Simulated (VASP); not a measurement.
A run of VASP 6.6.1 is set up as follows.

Contents of INCAR:

```
ALGO = Fast ; EDIFF = 1E-6
ENCUT = 520 ; GGA = PS
ISIF = 2 ; ISMEAR = 0
LASPH = True ; LCHARG = False
LREAL = False ; LWAVE = False
NBANDS = 47 ; NELM = 80
PREC = Accurate ; SIGMA = 0.05
```

Contents of KPOINTS:

```
k-points
0
Gamma
  9 9 10
```

POSCAR

```
LuB2Rh3
1.0
    5.3125429188      0.0000000028      0.0000000000
   -2.6562714618      4.6007971249      0.0000000000
    0.0000000000      0.0000000000      3.1114048232
B Lu Rh
2 1 3
Direct
    0.3333333333      0.6666666667      0.5000000000
    0.6666666667      0.3333333333      0.5000000000
    0.0000000000      0.0000000000      0.5000000000
    0.5000000000      0.5000000000      0.0000000000
    0.5000000000      0.0000000000      0.0000000000
    0.0000000000      0.5000000000      0.0000000000
```

Potentials or basis: VASP PAW PBE potentials, release 64 (B, Lu, Rh_pv).

Run with:

```bash
$ cat potpaw_PBE.64/B/POTCAR potpaw_PBE.64/Lu/POTCAR potpaw_PBE.64/Rh_pv/POTCAR > POTCAR
$ mpirun -np 1 vasp_std > vasp.out
```

Problem. What does it give for the pressure?

Solution. 0.2 GPa.

Problem. Predict the band gap on the k mesh.

Solution. Zero (bands 38 and 39 overlap by 1.16 eV).

Caveat: the PAW data sets were made with another functional, which shifts forces and pressure a little; spin-orbit coupling is left out, which moves the levels of the heavy elements.

The PBEsol single point behind this (6 atoms in its input) needed 5 min of wall time on one MPI rank of Intel Xeon 6975P-C (Granite Rapids). The host was shared with other jobs, which can slow a run.
